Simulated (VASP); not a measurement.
# HgS: electric field gradients, part 4 of 4

Wanted: the field gradients at the nuclei of HgS. The cell has space group P3_221, a computed entry that need not be the common form of this compound. The start is a computed cell from the Materials Project.

VASP 6.6.1, plane waves and PAW; the level of theory is named at each step.

So far. Step 4 (Local probes at PBE): The largest gradient is -783.3 V/Å², at Hg1. Step 4 (Local probes at PBE): The run ends at a pressure of 0.99 GPa, with forces up to 0.22 eV/Å.

## (5) Local probes at PBEsol

This step: PBEsol; plane waves and PAW (Hg, S) (VASP 6.6.1).

Field gradients probe the charge near the nuclei, so LASPH is on and the cutoff is at least 1.4 times the default of the data sets; this run is at PBEsol.

Input file INCAR:

```
SYSTEM = HgS
PREC = Accurate
ENCUT = 400
EDIFF = 1E-07
NELM = 100
ISMEAR = -1
SIGMA = 0.05
LREAL = .FALSE.
ALGO = Normal
GGA = PS
NBANDS = 33
LORBIT = 11
LWAVE = .FALSE.
LCHARG = .FALSE.
KPAR = 2
LEFG = .TRUE.
ICORELEVEL = 1
LASPH = .TRUE.
```

Input file POSCAR:

```
HgS
1.0
    4.4307081365      0.0000000000      0.0000000000
   -2.2153540683      3.8371058030      0.0000000000
    0.0000000000      0.0000000000      9.7455910000
Hg S
3 3
Direct
    0.2310625660      0.0000000000      0.6666666700
    0.7689374340      0.7689374340      0.0000000000
    0.0000000000      0.2310625660      0.3333333300
    0.5525781370      0.0000000000      0.1666666700
    0.4474218630      0.4474218630      0.5000000000
    0.0000000000      0.5525781370      0.8333333300
```

Input file KPOINTS:

```
Automatic mesh
0
Gamma
9 9 4
0 0 0
```

PAW data sets: Hg and S (PBE family, release 64).

The run is started by

```sh
$ mpirun -np 2 vasp_std
```

Output:

```text
[banner, memory and clock lines left out]
running    2 mpi-ranks, on    1 nodes
 distrk:  each k-point on    1 cores,    2 groups
 distr:  one band on    1 cores,    1 groups

 POSCAR found type information on POSCAR HgS
 POSCAR found :  2 types and       6 ions
 [... a notice as in an earlier step ...]

 LDA part: xc-table for (Slater+PW92), standard interpolation
 POSCAR, INCAR and KPOINTS ok, starting setup
 FFT: planning ... GRIDC
 FFT: planning ... GRID_SOFT
 FFT: planning ... GRID
 WAVECAR not read
 entering main loop
       N       E                     dE             d eps       ncg     rms          rms(c)
DAV:   1     0.336406686906E+03    0.33641E+03   -0.21918E+04  2838   0.119E+03
DAV:   2     0.300922509360E+01   -0.33340E+03   -0.32479E+03  3204   0.316E+02
DAV:   3    -0.171130714884E+02   -0.20122E+02   -0.20004E+02  3408   0.760E+01
DAV:   4    -0.173729091859E+02   -0.25984E+00   -0.25948E+00  3204   0.889E+00
DAV:   5    -0.173774662835E+02   -0.45571E-02   -0.45554E-02  3476   0.119E+00    0.159E+01
DAV:   6    -0.156216855220E+02    0.17558E+01   -0.47820E+00  3713   0.202E+01    0.124E+01
DAV:   7    -0.156203586058E+02    0.13269E-02   -0.14773E+00  3307   0.552E+00    0.518E+00
DAV:   8    -0.155971303734E+02    0.23228E-01   -0.16799E-01  3196   0.332E+00    0.759E-01
DAV:   9    -0.155943381852E+02    0.27922E-02   -0.22819E-02  3154   0.133E+00    0.199E-01
DAV:  10    -0.155945402055E+02   -0.20202E-03   -0.13549E-03  3233   0.199E-01    0.159E-01
DAV:  11    -0.155946097044E+02   -0.69499E-04   -0.65771E-04  3186   0.190E-01    0.434E-02
DAV:  12    -0.155945993299E+02    0.10374E-04   -0.10781E-04  3092   0.710E-02    0.274E-02
DAV:  13    -0.155946009211E+02   -0.15912E-05   -0.62319E-06  3314   0.160E-02    0.191E-02
DAV:  14    -0.155945997888E+02    0.11323E-05   -0.55166E-06  3260   0.191E-02    0.657E-03
DAV:  15    -0.155946000009E+02   -0.21207E-06   -0.11867E-06  3384   0.457E-03    0.202E-03
DAV:  16    -0.155945999615E+02    0.39389E-07   -0.17269E-08  1494   0.819E-04
ion   1
     0.0000000    -0.0000000     9.3450620    -2.4269088    -0.0000000     4.7048524
     0.0000680    -0.0000000     9.3450618    -2.4269088    -0.0000000     4.7048524
     0.0000937    -0.0000000     9.3450617    -2.4269087    -0.0000000     4.7048523
     0.0001290    -0.0000000     9.3450615    -2.4269087    -0.0000000     4.7048522
     0.0001777    -0.0000000     9.3450610    -2.4269086    -0.0000000     4.7048520

     0.0000000    -0.0000001  -535.5269074   146.4823004     0.0000000  -281.2560937
     0.0000680    -0.0000001  -534.1936278   146.1229507     0.0000000  -280.5682180
     0.0000937    -0.0000001  -533.5490715   145.9491784     0.0000000  -280.2357553
     0.0001290    -0.0000001  -532.5611178   145.6827963     0.0000000  -279.7262178
     0.0001777    -0.0000001  -531.0534420   145.2762363     0.0000000  -278.9487078

ion   2
     0.0000000     4.0745217    -4.6725310    -2.4269088     8.0930611    -2.3524262
     0.0000680     4.0745217    -4.6725309    -2.4269088     8.0930609    -2.3524262
     0.0000937     4.0745216    -4.6725309    -2.4269087     8.0930608    -2.3524262
     0.0001290     4.0745215    -4.6725307    -2.4269087     8.0930606    -2.3524261
     0.0001777     4.0745213    -4.6725305    -2.4269086     8.0930602    -2.3524260

     0.0000000  -243.5749222   267.7634537   146.4823004  -463.7799062   140.6280468
     0.0000680  -242.9792043   267.0968139   146.1229507  -462.6252522   140.2841089
     0.0000937  -242.6912832   266.7745357   145.9491784  -462.0670501   140.1178776
     0.0001290  -242.2500107   266.2805589   145.6827963  -461.2114570   139.8631088
     0.0001777  -241.5766673   265.5267210   145.2762363  -459.9057715   139.4743538

ion   3
     0.0000000    -4.0745217    -4.6725310    -2.4269088    -8.0930611    -2.3524262
     0.0000680    -4.0745217    -4.6725309    -2.4269088    -8.0930609    -2.3524262
     0.0000937    -4.0745216    -4.6725309    -2.4269087    -8.0930608    -2.3524262
     0.0001290    -4.0745215    -4.6725307    -2.4269087    -8.0930606    -2.3524261
     0.0001777    -4.0745213    -4.6725305    -2.4269086    -8.0930602    -2.3524260

     0.0000000   243.5749220   267.7634537   146.4823004   463.7799062   140.6280468
     0.0000680   242.9792041   267.0968139   146.1229507   462.6252522   140.2841089
     0.0000937   242.6912831   266.7745357   145.9491784   462.0670500   140.1178776
     0.0001290   242.2500106   266.2805589   145.6827963   461.2114570   139.8631088
     0.0001777   241.5766672   265.5267210   145.2762363   459.9057715   139.4743538

ion   4
     0.0000000    -0.0000000    -6.0500253    -2.0667218     0.0000000    -3.8502675
     0.0000369    -0.0000000    -6.0500253    -2.0667218     0.0000000    -3.8502674
     0.0000508    -0.0000000    -6.0500252    -2.0667218     0.0000000    -3.8502674
     0.0000700    -0.0000000    -6.0500252    -2.0667218     0.0000000    -3.8502674
     0.0000964    -0.0000000    -6.0500251    -2.0667217     0.0000000    -3.8502673

     0.0000000    -0.0000000  -101.8225673   -36.1221602     0.0000000   -63.1062251
     0.0000369    -0.0000000  -101.8222743   -36.1220559     0.0000000   -63.1060439
     0.0000508    -0.0000000  -101.8220962   -36.1219926     0.0000000   -63.1059338
     0.0000700    -0.0000000  -101.8218003   -36.1218873     0.0000000   -63.1057508
     0.0000964    -0.0000000  -101.8213123   -36.1217137     0.0000000   -63.1054490

ion   5
     0.0000000    -3.3344294     3.0250126    -2.0667218    -5.2394756     1.9251337
     0.0000369    -3.3344294     3.0250126    -2.0667218    -5.2394756     1.9251337
     0.0000508    -3.3344294     3.0250126    -2.0667218    -5.2394755     1.9251337
     0.0000700    -3.3344294     3.0250126    -2.0667218    -5.2394755     1.9251337
     0.0000964    -3.3344293     3.0250125    -2.0667217    -5.2394754     1.9251337

     0.0000000   -54.6515941    50.9112836   -36.1221602   -88.1809300    31.5531126
     0.0000369   -54.6514371    50.9111371   -36.1220559   -88.1806762    31.5530219
     0.0000508   -54.6513418    50.9110481   -36.1219926   -88.1805220    31.5529669
     0.0000700   -54.6511833    50.9109001   -36.1218873   -88.1802657    31.5528754
     0.0000964   -54.6509219    50.9106562   -36.1217137   -88.1798431    31.5527245

ion   6
     0.0000000     3.3344294     3.0250126    -2.0667218     5.2394756     1.9251337
     0.0000369     3.3344294     3.0250126    -2.0667218     5.2394756     1.9251337
     0.0000508     3.3344294     3.0250126    -2.0667218     5.2394755     1.9251337
     0.0000700     3.3344294     3.0250126    -2.0667218     5.2394755     1.9251337
     0.0000964     3.3344293     3.0250125    -2.0667217     5.2394754     1.9251337

     0.0000000    54.6515941    50.9112836   -36.1221602    88.1809300    31.5531126
     0.0000369    54.6514371    50.9111371   -36.1220559    88.1806762    31.5530219
     0.0000508    54.6513418    50.9110481   -36.1219926    88.1805220    31.5529669
     0.0000700    54.6511833    50.9109001   -36.1218873    88.1802657    31.5528754
     0.0000964    54.6509219    50.9106562   -36.1217137    88.1798431    31.5527245

   1 F= -.15594600E+02 E0= -.15594600E+02  d E =-.104821E-08
```

Elapsed: 39 s, on 2 MPI ranks of Intel Xeon 6975P-C (Granite Rapids), shared host; peak memory 0.58 GiB.

OUTCAR, selected parts (step 5):

```text
   NELECT =      54.0000    total number of electrons

 the core state eigenenergies are
   1-  1s -83141.3616  2s -14728.9615  2p -12696.3913  3s  -3491.7094  3p  -2904.7529
       3d  -2288.4732  4s   -764.0998  4p   -571.7378  4d   -343.8431  4f    -91.1924
       5s   -113.3725  5p    -61.7000
   2-  1s -83141.3616  2s -14728.9615  2p -12696.3913  3s  -3491.7094  3p  -2904.7529
       3d  -2288.4732  4s   -764.0998  4p   -571.7378  4d   -343.8431  4f    -91.1924
       5s   -113.3725  5p    -61.7000
   3-  1s -83141.3616  2s -14728.9615  2p -12696.3913  3s  -3491.7094  3p  -2904.7529
       3d  -2288.4732  4s   -764.0998  4p   -571.7378  4d   -343.8431  4f    -91.1924
       5s   -113.3725  5p    -61.7000
   4-  1s  -2398.1145  2s   -204.0848  2p   -148.8672
   5-  1s  -2398.1145  2s   -204.0847  2p   -148.8672
   6-  1s  -2398.1145  2s   -204.0848  2p   -148.8672

 E-fermi :   1.7345

 k-point     1 :       0.0000    0.0000    0.0000
  band No.  band energies     occupation
    ...
     23      -0.4799      2.00000
     24      -0.4799      2.00000
     25       0.6646      2.00000
     26       0.7280      2.00000
     27       0.7280      2.00000
     28       2.5705      0.00000
     29       4.2040      0.00000
     30       4.2040      0.00000
     31       5.4298      0.00000
     32       5.4298      0.00000
    ...

  Total       -1.7223403     -1.7223403     -1.9688164      0.0000000      0.0000000     -0.0000000
  in kB      -16.6549924    -16.6549924    -19.0384114      0.0000000      0.0000000     -0.0000000
  external PRESSURE =     -17.4494654 kB  Pullay stress =       0.0000000 kB

 POSITION                                       TOTAL-FORCE (eV/Angst)
 -----------------------------------------------------------------------------------
      1.02377      0.00000      6.49706        -0.002769      0.000000      0.000000
      1.70347      2.95049      0.00000         0.001384      0.002398      0.000000
     -0.51189      0.88661      3.24853         0.001384     -0.002398     -0.000000
      2.44831      0.00000      1.62427        -0.001144      0.000000      0.000000
      0.99120      1.71681      4.87280         0.000572      0.000991      0.000000
     -1.22416      2.12030      8.12133         0.000572     -0.000991     -0.000000
 -----------------------------------------------------------------------------------
    total drift:                               -0.000005      0.000044     -0.000000

  FREE ENERGIE OF THE ION-ELECTRON SYSTEM (eV)
  ---------------------------------------------------
  free  energy   TOTEN  =       -15.5945999615 eV

  energy  without entropy=      -15.5945999604  energy(sigma->0) =      -15.59459996

 Electric field gradients after diagonalization (V/A^2)
 (convention: |V_zz| > |V_xx| > |V_yy|)
----------------------------------------------------------------------
 ion       V_xx      V_yy      V_zz     asymmetry (V_yy - V_xx)/ V_zz
----------------------------------------------------------------------
   1     399.505   385.139  -784.644       0.018
   2     399.503   385.140  -784.643       0.018
   3     399.505   385.139  -784.644       0.018
   4     107.301    46.202  -153.503       0.398
   5     107.301    46.202  -153.503       0.398
   6     107.301    46.202  -153.503       0.398
----------------------------------------------------------------------

[... 9 parts as in an earlier step ...]

[... 7 further parts left out ...]
```

This step gave:

```
free energy (TOTEN) : -15.59 eV
Fermi energy        : 1.734 eV
pressure            : -1.745 GPa
```

The two shallowest core shells; atoms whose shallowest level rounds to another's at 0.01 eV are left out. Core levels, by row:

```csv
atom,shell,level below the valence-band top (eV)
Hg1,4f,91.96
Hg1,5p,62.46
S4,2s,204.8
S4,2p,149.6
```

Ordered as |Vzz| ≥ |Vxx| ≥ |Vyy|, the program's way. Electric field gradients, by row:

```
atom  Vxx (V/Å²)  Vyy (V/Å²)  Vzz (V/Å²)  asymmetry
 Hg1       399.5       385.1      -784.6      0.018
 Hg2       399.5       385.1      -784.6      0.018
 Hg3       399.5       385.1      -784.6      0.018
  S4       107.3        46.2      -153.5      0.398
  S5       107.3        46.2      -153.5      0.398
  S6       107.3        46.2      -153.5      0.398
```

The largest gradient is -784.6 V/Å², at Hg1.

The run ends at a pressure of -1.74 GPa, with forces up to 0.0028 eV/Å.

## (6) Summary

This step: electric field gradients, LDA, PBE, PBEsol; plane waves and PAW (VASP 6.6.1).

Derived from the runs above.

Cost is wall time times ranks on a shared host. EFG, by row:

```csv
functional,Vzz Hg1 (V/Å²),Vzz S4 (V/Å²),cost (core minutes)
LDA,-781,-153.2,1.13
PBE,-783.3,-156.2,1.47
PBEsol,-784.6,-153.5,1.3
```

## (7) Outcome

```yaml
lda: largest |Vzz| 781 V/Å²
pbe: largest |Vzz| 783 V/Å²
pbesol: largest |Vzz| 785 V/Å²
```

In words: The largest field gradient is that at Hg1, Vzz = -781 V/Å² at LDA, with an asymmetry of 0.02. On that site the functionals span -785 to -781 V/Å², at costs of 1.1 to 1.5 core minutes. For isotopes with a quadrupole moment, the coupling follows from Vzz times that moment. Kohn-Sham core levels are too shallow against measured binding energies; only differences between inequivalent sites of one element, where there are any, carry meaning. The given cell is kept, although it stands at -3.3 GPa at LDA and ENCUT = 400 eV, which holds the mismatch of the given cell with this functional, any error of the entry itself and any basis-set error; the relaxation of the atoms, at PBEsol and ENCUT = 400 eV, gave -1.7 GPa. The atoms were relaxed with other settings, and carry forces of up to 0.073 eV/Å in the first static run, at LDA. Not tabulated here, as repeats of values shown or as unfit to read for their mesh, reference level or band range: gaps (local probes, relaxation).

[Lines on the potential files, build, host, timing and source positions are cut from VASP's logs without a mark.]

[Logs are printed without paths, hosts, clocks, repeated set-up lines and the standing remarks that a program may print on its own settings, such as how far it seeks lower states.]

[Hosts, paths, dates, database ids (printed as entryN), source tags and the programs' standing remarks are cut or masked in the printed files.]
